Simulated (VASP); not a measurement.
# LaTe (Fm-3m) in VASP: single point with PBE

Aim: the single point of LaTe with PBE.

All numbers are computed with VASP 6.6.1; they aren't measurements. Logs are shortened: lines on timing, memory, paths and dates and some standing lists are left out, and cuts for length are marked.

**1. The crystal as given**

The structure is cubic, space group Fm-3m (No. 225). Conventional cell: a = 6.488 Å, b = 6.488 Å, c = 6.488 Å, α = 90.00°, β = 90.00°, γ = 90.00°. Around La (site symmetry m-3m) lie 6 Te at 3.24 Å. Around Te (site symmetry m-3m) lie 6 La at 3.24 Å.

**2. Single point, PBE**

Contents of INCAR:

```
  ALGO = Normal
  EDIFF = 1E-6
  ENCUT = 520
  GGA = PE
  ISIF = 2
  ISMEAR = 0
  LASPH = True
  LCHARG = False
  LREAL = False
  LWAVE = False
  NBANDS = 16
  NELM = 100
  PREC = Accurate
  SIGMA = 0.1
```

Contents of KPOINTS:

```
k-points
0
Gamma
  12 12 12
```

Contents of POSCAR:

```
LaTe
1.0
    0.0000000000      3.2441131693      3.2441131693
    3.2441131693      0.0000000000      3.2441131693
    3.2441131693      3.2441131693      0.0000000000
La Te
1 1
Direct
    0.0000000000      0.0000000000      0.0000000000
    0.5000000000      0.5000000000      0.5000000000
```

Potentials or basis: VASP PAW PBE potentials, release 64 (La, Te).

Run with:

```console
> cat potpaw_PBE.64/La/POTCAR potpaw_PBE.64/Te/POTCAR > POTCAR
> mpirun -np 1 vasp_std > vasp.out
```

OUTCAR:

```text
EDIFF = 1E-6
   ENCUT = 520
   GGA = PE
   ISIF = 2
   ISMEAR = 0
   LASPH = True
   LREAL = False
   NELM = 100
   PREC = Accurate

 ion  position               nearest neighbor table
   1  0.000  0.000  0.000-   2 3.24   2 3.24   2 3.24   2 3.24   2 3.24   2 3.24
   2  0.500  0.500  0.500-   1 3.24   1 3.24   1 3.24   1 3.24   1 3.24   1 3.24

  LATTYP: Found a face centered cubic cell.
 ALAT       =     6.4882263386

  Lattice vectors:

 A1 = (   0.0000000000,   3.2441131693,   3.2441131693)
 A2 = (   3.2441131693,   0.0000000000,   3.2441131693)
 A3 = (   3.2441131693,   3.2441131693,   0.0000000000)

Analysis of symmetry for initial positions (statically):
=====================================================================
 Subroutine PRICEL returns:
 Original cell was already a primitive cell.

 Routine SETGRP: Setting up the symmetry group for a
 face centered cubic supercell.

 Subroutine GETGRP returns: Found 48 space group operations
 (whereof 48 operations were pure point group operations)
 out of a pool of 48 trial point group operations.

The static configuration has the point symmetry O_h .

Analysis of symmetry for dynamics (positions and initial velocities):
=====================================================================
 Subroutine PRICEL returns:
 Original cell was already a primitive cell.

 Routine SETGRP: Setting up the symmetry group for a
 face centered cubic supercell.

 Subroutine GETGRP returns: Found 48 space group operations
 (whereof 48 operations were pure point group operations)
 out of a pool of 48 trial point group operations.

The dynamic configuration has the point symmetry O_h .

 Subroutine INISYM returns: Found 48 space group operations
 (whereof 48 operations are pure point group operations),
 and found     1 'primitive' translations

----------------------------------------------------------------------------------------

                                     Primitive cell

  volume of cell :      68.2838

  direct lattice vectors                    reciprocal lattice vectors
     0.000000000  3.244113169  3.244113169    -0.154125326  0.154125326  0.154125326
     3.244113169  0.000000000  3.244113169     0.154125326 -0.154125326  0.154125326
     3.244113169  3.244113169  0.000000000     0.154125326  0.154125326 -0.154125326

  length of vectors
     4.587868842  4.587868842  4.587868842     0.266952895  0.266952895  0.266952895

  position of ions in fractional coordinates (direct lattice)
     0.000000000  0.000000000  0.000000000
     0.500000000  0.500000000  0.500000000

  ion indices of the primitive-cell ions
[... 79 lines left out ...]
   IBRION =     -1    ionic relax: 0-MD 1-quasi-New 2-CG
   NFREE  =      0    steps in history (QN), initial steepest desc. (CG)
   ISIF   =      2    stress and relaxation
   ISYM   =      2    0-nonsym 1-usesym 2-fastsym
   POTIM  = 0.5000    time-step for ionic-motion
   TEBEG  =    0.0;   TEEND  =   0.0 temperature during run
   PSTRESS=    0.0 pullay stress
   NELECT =      17.0000    total number of electrons
   NUPDOWN=      -1.0000    fix difference up-down
   EMIN   =  10.00;   EMAX   =-10.00  energy-range for DOS
   EFERMI =   0.00;   METHOD = LEGACY
   ISMEAR =     0;   SIGMA  =   0.10  broadening in eV -4-tet -1-fermi 0-gaus
   EFERMI_NEDOS =   21; number of points for ismear=-14 and -15
   IALGO  =     38    algorithm
   IMIX   =      4    mixing-type and parameters
     AMIX     =   0.40;   BMIX     =  1.00
     AMIX_MAG =   1.60;   BMIX_MAG =  1.00
  volume/ion in A,a.u.               =      34.14       230.40
  Fermi-wavevector in a.u.,A,eV,Ry     =   1.029876  1.946184 14.430959  1.060646
  Thomas-Fermi vector in A             =   2.163946
   LORBIT       =      0    0 simple, 1 ext, 2 COOP (PROOUT), +10 PAW based schemes
   GGA     = PE    functional components
   LHFCALC =     F    Hartree Fock is set to
   AEXX    =    0.0000 exact exchange contribution
   IVDW    =     0    specifies the selected vdW correction
   LEPSILON=     F    determine dielectric tensor
   LRPA    =     F    only Hartree local field effects (RPA)
 non-spin polarized calculation
 Gauss-broadening in eV      SIGMA  =   0.10
  energy-cutoff  :      520.00
  volume of cell :       68.28
 maximum number of plane-waves:      1868
 NGX is ok and might be reduce to    36
   NGX = 17   NGY = 17   NGZ = 17

 number of electron      17.0000000 magnetization

 Free energy of the ion-electron system (eV)
  ---------------------------------------------------
  ext. energy  EPLUGINS =         0.00000000
  ---------------------------------------------------
  free energy    TOTEN  =       -11.21898361 eV

  energy without entropy =      -11.21261876  energy(sigma->0) =      -11.21580118

 E-fermi :   8.1491     XC(G=0):  -9.4442

 val. band max:        8.1479237719   @ k =   0.0833   0.0000   0.0000
 cond. band min:       8.1649548823   @ k =  -0.1667   0.2500   0.0833
 fundamental gap:      0.0170311104
 Fermi energy:         8.1490550389

 k-point     1 :       0.0000    0.0000    0.0000
  band No.  band energies     occupation
      1     -25.4185      2.00000
      2      -9.0739      2.00000
      3      -9.0739      2.00000
      4      -9.0739      2.00000
      5      -4.1357      2.00000
      6       5.8060      2.00000
[... 433 lines left out ...]
      3      -9.1493      2.00000
      4      -9.1000      2.00000
      5      -3.2555      2.00000
      6       3.2695      2.00000
[... 8 lines left out ...]
     15       9.5335      0.00000
     16      10.0199      0.00000

 [... further k-points ...]

------------------------ aborting loop because EDIFF is reached ----------------------------------------

  FORCE on cell =-STRESS in cart. coord.  units (eV):
  Direction    XX          YY          ZZ          XY          YZ          ZX
  --------------------------------------------------------------------------------------
  -------------------------------------------------------------------------------------
  Total       -0.0537675     -0.0537675     -0.0537675      0.0000000     -0.0000000      0.0000000
  in kB       -1.2615734     -1.2615734     -1.2615734      0.0000000     -0.0000000      0.0000000
  external PRESSURE =      -1.2615734 kB  Pullay stress =       0.0000000 kB

 VOLUME and BASIS-vectors are now :
 -----------------------------------------------------------------------------
  energy-cutoff  :      520.00
  volume of cell :       68.28
      direct lattice vectors                 reciprocal lattice vectors
     0.000000000  3.244113169  3.244113169    -0.154125326  0.154125326  0.154125326
     3.244113169  0.000000000  3.244113169     0.154125326 -0.154125326  0.154125326
     3.244113169  3.244113169  0.000000000     0.154125326  0.154125326 -0.154125326

 POSITION                                       TOTAL-FORCE (eV/Angst)
 -----------------------------------------------------------------------------------
      0.00000      0.00000      0.00000         0.000000      0.000000      0.000000
      3.24411      3.24411      3.24411        -0.000000     -0.000000     -0.000000
 -----------------------------------------------------------------------------------
    total drift:                                0.000000      0.000000      0.000000

  FREE ENERGIE OF THE ION-ELECTRON SYSTEM (eV)
  ---------------------------------------------------
  free  energy   TOTEN  =       -11.2189836101 eV

  energy  without entropy=      -11.2126187554  energy(sigma->0) =      -11.21580118
```

stdout:

```text
POSCAR found type information on POSCAR LaTe
 POSCAR found :  2 types and       2 ions
 scaLAPACK will be used
 LDA part: xc-table for (Slater+PW92), standard interpolation
 POSCAR, INCAR and KPOINTS ok, starting setup
 FFT: planning ... GRIDC
 FFT: planning ... GRID_SOFT
 FFT: planning ... GRID
 WAVECAR not read
 entering main loop
```

Run time: 31 s. Hardware: 1 thread of Intel Xeon 6975P-C (Granite Rapids), shared host; peak memory 0.27 GiB.

Results:

```
Free energy            : -11.2190 eV
Pressure               : -0.1 GPa
Band gap on the k mesh : none (metal or under the smearing width)
```

Spin-orbit coupling is left out, which matters for the levels of La, Te.
